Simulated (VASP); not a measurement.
# CsO (Immm) in VASP: further runs

Runs on CsO. Level: r2SCAN. Tasks: single point.

Everything below comes from runs of VASP 6.6.1. Logs are shortened: lines on timing, memory, paths and dates and some standing lists are left out, and cuts for length are marked.

## (1) The cell of the first run

Symmetry: Immm, No. 71, orthorhombic system. Conventional cell: a = 4.319 Å, b = 6.453 Å, c = 7.547 Å, α = 90.00°, β = 90.00°, γ = 90.00°. Within 3.9 Å of Cs (site symmetry mm2) lie 6 O at 2.94 to 3.13 Å and 6 Cs at 3.71 to 3.88 Å. Within 2.0 Å of O (site symmetry m2m) lie 1 O at 1.49 Å.

## (2) Single point, r2SCAN

File POSCAR:

```
CsO
1.0
   -2.1597477115      3.2263913176      3.7735680191
    2.1597477115     -3.2263913176      3.7735680191
    2.1597477115      3.2263913176     -3.7735680191
Cs O
2 2
Direct
    0.7457778202      0.7457778202      0.0000000000
    0.2542221798      0.2542221798      0.0000000000
    0.6158319658      0.0000000000      0.6158319658
    0.3841680342      0.0000000000      0.3841680342
```

File INCAR.step1:

```
SYSTEM = CsO
PREC = Accurate
ENCUT = 520
ISMEAR = -1
SIGMA = 0.02
LREAL = .False.
LASPH = .True.
NELM = 80
NBANDS = 23
GGA = PE
ALGO = Normal
EDIFF = 1E-4
LWAVE = .True.
LCHARG = .False.
```

File INCAR.step2:

```
SYSTEM = CsO
PREC = Accurate
ENCUT = 520
EDIFF = 1E-6
ISMEAR = -1
SIGMA = 0.02
LREAL = .False.
LASPH = .True.
NELM = 80
ALGO = Normal
ISIF = 2
LWAVE = .False.
LCHARG = .False.
METAGGA = R2SCAN
LMIXTAU = .True.
NBANDS = 23
ISTART = 1
```

File KPOINTS:

```
Automatic mesh
0
Gamma
  6 6 6
  0 0 0
```

Potentials or basis: VASP PAW PBE potentials, release 64 (Cs_sv, O).

Run with:

```sh
$ cat potpaw_PBE.64/Cs_sv/POTCAR potpaw_PBE.64/O/POTCAR > POTCAR
$ cp INCAR.step1 INCAR
$ mpirun -np 1 vasp_std > vasp.out
$ cp INCAR.step2 INCAR
$ mpirun -np 1 vasp_std > vasp.out
```

OUTCAR:

```text
SYSTEM = CsO
   PREC = Accurate
   ENCUT = 520
   EDIFF = 1E-6
   ISMEAR = -1
   LREAL = .False.
   LASPH = .True.
   NELM = 80
   ISIF = 2
   METAGGA = R2SCAN
   ISTART = 1

 ion  position               nearest neighbor table
   1  0.746  0.746  0.000-
   2  0.254  0.254  0.000-
   3  0.616  0.000  0.616-   4 1.49
   4  0.384  0.000  0.384-   3 1.49

  LATTYP: Found a body centered orthorhombic cell.
 ALAT       =     4.3194954230
 B/A-ratio  =     1.4938741689
 C/A-ratio  =     1.7472263075

  Lattice vectors:

 A1 = (  -2.1597477115,   3.2263913176,   3.7735680191)
 A2 = (   2.1597477115,  -3.2263913176,   3.7735680191)
 A3 = (   2.1597477115,   3.2263913176,  -3.7735680191)

Analysis of symmetry for initial positions (statically):
=====================================================================
 Subroutine PRICEL returns:
 Original cell was already a primitive cell.

 Routine SETGRP: Setting up the symmetry group for a
 body centered orthorhombic supercell.

 Subroutine GETGRP returns: Found  8 space group operations
 (whereof  8 operations were pure point group operations)
 out of a pool of  8 trial point group operations.

The static configuration has the point symmetry D_2h.

Analysis of symmetry for dynamics (positions and initial velocities):
=====================================================================
 Subroutine PRICEL returns:
 Original cell was already a primitive cell.

 Routine SETGRP: Setting up the symmetry group for a
 body centered orthorhombic supercell.

 Subroutine GETGRP returns: Found  8 space group operations
 (whereof  8 operations were pure point group operations)
 out of a pool of  8 trial point group operations.

The dynamic configuration has the point symmetry D_2h.

 Subroutine INISYM returns: Found  8 space group operations
 (whereof  8 operations are pure point group operations),
 and found     1 'primitive' translations

----------------------------------------------------------------------------------------

                                     Primitive cell

  volume of cell :     105.1798

  direct lattice vectors                    reciprocal lattice vectors
[... 86 lines left out ...]
   LNONCOLLINEAR =      F non collinear calculations
   LSORBIT =      F    spin-orbit coupling
   LASPH  =      T    aspherical Exc in radial PAW
   ENCUT  =  520.0 eV  38.22 Ry    6.18 a.u.  10.07 10.07 10.07*2*pi/ulx,y,z
   NELM   =     80;   NELMIN=  2; NELMDL=  0     # of ELM steps
   EDIFF  = 0.1E-05   stopping-criterion for ELM
   LREAL  =      F    real-space projection
   EDIFFG = 0.1E-04   stopping-criterion for IOM
   NSW    =      0    number of steps for IOM
   IBRION =     -1    ionic relax: 0-MD 1-quasi-New 2-CG
   NFREE  =      0    steps in history (QN), initial steepest desc. (CG)
   ISIF   =      2    stress and relaxation
   ISYM   =      2    0-nonsym 1-usesym 2-fastsym
   POTIM  = 0.5000    time-step for ionic-motion
   TEBEG  =    0.0;   TEEND  =   0.0 temperature during run
   PSTRESS=    0.0 pullay stress
   NELECT =      30.0000    total number of electrons
   NUPDOWN=      -1.0000    fix difference up-down
   EMIN   =  10.00;   EMAX   =-10.00  energy-range for DOS
   EFERMI =   0.00;   METHOD = LEGACY
   ISMEAR =    -1;   SIGMA  =   0.02  broadening in eV -4-tet -1-fermi 0-gaus
   EFERMI_NEDOS =   21; number of points for ismear=-14 and -15
   IALGO  =     38    algorithm
   IMIX   =      4    mixing-type and parameters
     AMIX     =   0.40;   BMIX     =  1.00
     AMIX_MAG =   1.60;   BMIX_MAG =  1.00
  volume/ion in A,a.u.               =      26.29       177.45
  Fermi-wavevector in a.u.,A,eV,Ry     =   1.077634  2.036432 15.800370  1.161294
  Thomas-Fermi vector in A             =   2.213551
   LORBIT       =      0    0 simple, 1 ext, 2 COOP (PROOUT), +10 PAW based schemes
   METAGGA = R2SCAN    functional components
   LHFCALC =     F    Hartree Fock is set to
   AEXX    =    0.0000 exact exchange contribution
   IVDW    =     0    specifies the selected vdW correction
   LEPSILON=     F    determine dielectric tensor
   LRPA    =     F    only Hartree local field effects (RPA)
 non-spin polarized calculation
  energy-cutoff  :      520.00
  volume of cell :      105.18
 maximum number of plane-waves:      2852
   NGX = 21   NGY = 21   NGZ = 21

 number of electron      30.0000004 magnetization

 Free energy of the ion-electron system (eV)
  ---------------------------------------------------
  ext. energy  EPLUGINS =         0.00000000
  ---------------------------------------------------
  free energy    TOTEN  =       -66.59300074 eV

  energy without entropy =      -66.59300074  energy(sigma->0) =      -66.59300074

 E-fermi :   2.7117     XC(G=0):  -8.9762

 val. band max:        2.2472840673   @ k =   0.0000   0.0000   0.0000
 cond. band min:       4.4444254040   @ k =   0.1667  -0.1667   0.1667
 fundamental gap:      2.1971413367
 Fermi energy:         2.7116805097

 k-point     1 :       0.0000    0.0000    0.0000
  band No.  band energies     occupation
      1     -20.7678      2.00000
      2     -20.0393      2.00000
      3     -18.9732      2.00000
      4     -13.0069      2.00000
      5      -7.5384      2.00000
      6      -7.3049      2.00000
[... 613 lines left out ...]
     22       9.4556      0.00000
     23      10.0014      0.00000

 [... further k-points ...]

------------------------ aborting loop because EDIFF is reached ----------------------------------------

  FORCE on cell =-STRESS in cart. coord.  units (eV):
  Direction    XX          YY          ZZ          XY          YZ          ZX
  --------------------------------------------------------------------------------------
  -------------------------------------------------------------------------------------
  Total        0.1445785      0.5197623      0.1236905      0.0000000      0.0000000      0.0000000
  in kB        2.2023276      7.9174098      1.8841472      0.0000000      0.0000000      0.0000000
  external PRESSURE =       4.0012948 kB  Pullay stress =       0.0000000 kB

 VOLUME and BASIS-vectors are now :
 -----------------------------------------------------------------------------
  energy-cutoff  :      520.00
  volume of cell :      105.18
      direct lattice vectors                 reciprocal lattice vectors
    -2.159747712  3.226391318  3.773568019     0.000000000  0.154971902  0.132500593
     2.159747712 -3.226391318  3.773568019     0.231508522  0.000000000  0.132500593
     2.159747712  3.226391318 -3.773568019     0.231508522  0.154971902  0.000000000

 POSITION                                       TOTAL-FORCE (eV/Angst)
 -----------------------------------------------------------------------------------
      0.00000      0.00000      5.62849        -0.000000      0.000000      0.035734
      0.00000      0.00000      1.91865         0.000000      0.000000     -0.035734
      0.00000      3.97383      0.00000         0.000000      0.321029     -0.000000
      0.00000      2.47895      0.00000         0.000000     -0.321029      0.000000
 -----------------------------------------------------------------------------------
    total drift:                               -0.000000     -0.000000      0.000000

  FREE ENERGIE OF THE ION-ELECTRON SYSTEM (eV)
  ---------------------------------------------------
  free  energy   TOTEN  =       -66.5930007412 eV

  energy  without entropy=      -66.5930007412  energy(sigma->0) =      -66.59300074
```

OUTCAR.step1:

```text
SYSTEM = CsO
   PREC = Accurate
   ENCUT = 520
   ISMEAR = -1
   LREAL = .False.
   LASPH = .True.
   NELM = 80
[... 852 lines left out ...]
      0.00000      0.00000      1.91865        -0.000000      0.000000     -0.039121
      0.00000      3.97383      0.00000         0.000000      0.391364      0.000000
      0.00000      2.47895      0.00000         0.000000     -0.391364     -0.000000
 -----------------------------------------------------------------------------------
    total drift:                               -0.000000     -0.000000      0.000000

  FREE ENERGIE OF THE ION-ELECTRON SYSTEM (eV)
  ---------------------------------------------------
  free  energy   TOTEN  =       -15.6469772361 eV

  energy  without entropy=      -15.6469772360  energy(sigma->0) =      -15.64697724
```

Wall time 6.7 min (1 thread of Oxide Virtual Turin-like, shared host); peak memory 0.27 GiB.

Results:

```yaml
Free_energy: -66.5930 eV
Pressure: 0.4 GPa
Largest_force: 0.321 eV/Å
Band_gap_on_the_k_mesh: 2.20 eV (least direct gap 2.28 eV)
```

Forces on the atoms (eV/Å):
```
Cs   0.000  0.000  0.036
Cs   0.000  0.000 -0.036
O    0.000  0.321  0.000
O    0.000 -0.321  0.000
```

Caveat: the PAW data sets were made with another functional, which shifts forces and pressure a little; spin-orbit coupling is left out, which moves the levels of the heavy elements.

## (3) Single point, r2SCAN

This run uses another cell than the first one, of 24.72 Å³/atom.

File POSCAR:

```
CsO
1.0
   -2.1156588600      3.1605281200      3.6965348100
    2.1156588600     -3.1605281200      3.6965348100
    2.1156588600      3.1605281200     -3.6965348100
Cs O
2 2
Direct
    0.7496727100      0.7496727100      0.0000000000
    0.2503272900      0.2503272900      0.0000000000
    0.6178088694      0.0000000000      0.6178088694
    0.3821911306      0.0000000000      0.3821911306
```

INCAR.step1 is that of step 2.

File INCAR.step2:

```
SYSTEM = CsO
PREC = Accurate
ENCUT = 520
EDIFF = 1E-7
ISMEAR = -1
SIGMA = 0.02
LREAL = .False.
LASPH = .True.
NELM = 80
ALGO = Normal
ISIF = 2
LWAVE = .False.
LCHARG = .True.
METAGGA = R2SCAN
LMIXTAU = .True.
LELF = .True.
LVHAR = .True.
NBANDS = 23
ISTART = 1
```

File KPOINTS:

```
regular mesh
0
Gamma
  8 8 8
  0 0 0
```

Potentials or basis: VASP PAW PBE potentials, release 64 (Cs_sv, O).

Run with:

```sh
$ cat potpaw_PBE.64/Cs_sv/POTCAR potpaw_PBE.64/O/POTCAR > POTCAR
$ cp INCAR.step1 INCAR
$ mpirun -np 1 vasp_std > vasp.out
$ cp INCAR.step2 INCAR
$ mpirun -np 1 vasp_std > vasp.out
```

It took 20 min on 1 thread of Oxide Virtual Turin-like, shared host; peak memory 0.34 GiB.

It converged, with:

* Free energy: -66.5482 eV
* Pressure: 2.3 GPa
* Largest force: 0.329 eV/Å
* Band gap on the k mesh: 2.26 eV (least direct gap 2.41 eV)

Forces on the atoms (eV/Å):
```
Cs   0.000  0.000  0.036
Cs   0.000  0.000 -0.036
O    0.000  0.329  0.000
O    0.000 -0.329  0.000
```

Stress tensor (GPa, compression positive):
```
1.98 0.00 0.00
0.00 2.71 0.00
0.00 0.00 2.34
```

Levels at points of the mesh, in eV from the valence-band top:
```tsv
k point	band 11	band 12	band 13	band 14	band 15	band 16	band 17	band 18	band 19	band 20
(0.00, 0.00, 0.00)	-5.40	-4.15	-4.04	-0.80	0.00	2.46	2.58	3.33	4.65	5.76
(0.50, 0.00, 0.00)	-5.28	-4.04	-3.90	-0.59	-0.50	2.99	4.24	4.51	5.84	6.24
(0.00, 0.50, 0.00)	-5.23	-3.72	-3.51	-0.88	-0.41	3.22	4.10	5.47	6.04	6.09
(0.50, 0.50, 0.00)	-5.29	-3.73	-3.63	-0.87	-0.77	3.22	3.32	4.07	4.99	6.14
(0.50, 0.50, 0.50)	-5.23	-4.22	-3.76	-0.71	-0.50	2.33	4.33	4.46	4.59	5.30
```

Caveat: the PAW data sets were made with another functional, which shifts forces and pressure a little; spin-orbit coupling is left out, which moves the levels of the heavy elements. A k mesh can miss the band edges.

## (4) Single point, r2SCAN

This run uses another cell than the first one, of 25.24 Å³/atom.

File POSCAR:

```
CsO
1.0
   -2.1305583500      3.1827860900      3.7225676000
    2.1305583500     -3.1827860900      3.7225676000
    2.1305583500      3.1827860900     -3.7225676000
Cs O
2 2
Direct
    0.7484621962      0.7484621962      0.0000000000
    0.2515378038      0.2515378038      0.0000000000
    0.6171425881      0.0000000000      0.6171425881
    0.3828574119      0.0000000000      0.3828574119
```

Edit INCAR.step1 of step 3 so:

```diff
@@ -7,3 +7,3 @@
 LASPH = .True.
-NELM = 80
+NELM = 100
 NBANDS = 23
```

File INCAR.step2:

```
SYSTEM = CsO
PREC = Accurate
ENCUT = 520
EDIFF = 1E-6
ISMEAR = -1
SIGMA = 0.02
LREAL = .False.
LASPH = .True.
NELM = 100
ALGO = Normal
ISIF = 2
LWAVE = .False.
LCHARG = .False.
METAGGA = R2SCAN
LMIXTAU = .True.
NBANDS = 23
ISTART = 1
```

KPOINTS is that of step 3.

Run with:

```sh
$ cat potpaw_PBE.64/Cs_sv/POTCAR potpaw_PBE.64/O/POTCAR > POTCAR
$ cp INCAR.step1 INCAR
$ mpirun -np 1 vasp_std > vasp.out
$ cp INCAR.step2 INCAR
$ mpirun -np 1 vasp_std > vasp.out
```

Wall time 22 min (1 thread of Oxide Virtual Turin-like, shared host); peak memory 0.34 GiB.

Results (log left out):

```yaml
Free_energy: -66.5719 eV
Pressure: 1.6 GPa
Largest_force: 0.326 eV/Å
Band_gap_on_the_k_mesh: 2.22 eV (least direct gap 2.36 eV)
```

Forces on the atoms (eV/Å):
```
Cs   0.000  0.000  0.036
Cs   0.000  0.000 -0.036
O    0.000  0.326  0.000
O    0.000 -0.326  0.000
```

Stress tensor (GPa, compression positive):
```
1.34 0.00 0.00
0.00 1.98 0.00
0.00 0.00 1.52
```

Levels at points of the mesh, in eV from the valence-band top:
```csv
k point,band 11,band 12,band 13,band 14,band 15,band 16,band 17,band 18,band 19,band 20
"(0.00, 0.00, 0.00)",-5.37,-4.10,-4.02,-0.76,0.00,2.40,2.58,3.32,4.62,5.70
"(0.50, 0.00, 0.00)",-5.25,-4.01,-3.88,-0.56,-0.47,2.94,4.22,4.50,5.71,6.15
"(0.00, 0.50, 0.00)",-5.20,-3.69,-3.51,-0.83,-0.40,3.17,4.11,5.42,5.93,6.01
"(0.50, 0.50, 0.00)",-5.26,-3.71,-3.61,-0.83,-0.74,3.20,3.28,4.03,4.94,6.10
"(0.50, 0.50, 0.50)",-5.21,-4.19,-3.74,-0.67,-0.47,2.33,4.33,4.38,4.53,5.26
```

Caveat: the PAW data sets were made with another functional, which shifts forces and pressure a little; spin-orbit coupling is left out, which moves the levels of the heavy elements. r2SCAN opens gaps a little over a GGA but as a rule still falls short of measured ones.

## (5) Overview

| cell | k mesh | gap on the mesh (eV) | pressure (GPa) | largest force (eV/Å) |
| --- | --- | --- | --- | --- |
| a = 5.414 Å, angles 133.0, 106.8, 91.6°, 4 atoms, atomic positions A | 6 × 6 × 6 | 2.20 | 0.4 | 0.32 |
| a = 5.304 Å, angles 133.0, 106.8, 91.6°, 4 atoms, atomic positions B | 8 × 8 × 8 | 2.26 | 2.3 | 0.33 |
| a = 5.341 Å, angles 133.0, 106.8, 91.6°, 4 atoms, atomic positions C | 8 × 8 × 8 | 2.22 | 1.6 | 0.33 |

Alike in all rows: task single point; level r2SCAN; potentials or basis VASP PAW PBE potentials, release 64 (Cs_sv, O); no spin polarisation; cutoff (eV) 520; smearing fermi-dirac 0.02 eV.

Caveats: the PAW data sets were made with another functional, which shifts forces and pressure a little; spin-orbit coupling is left out, which moves the levels of the heavy elements.

Total energies depend on the potentials used, so only differences within one code and one set of settings carry meaning.
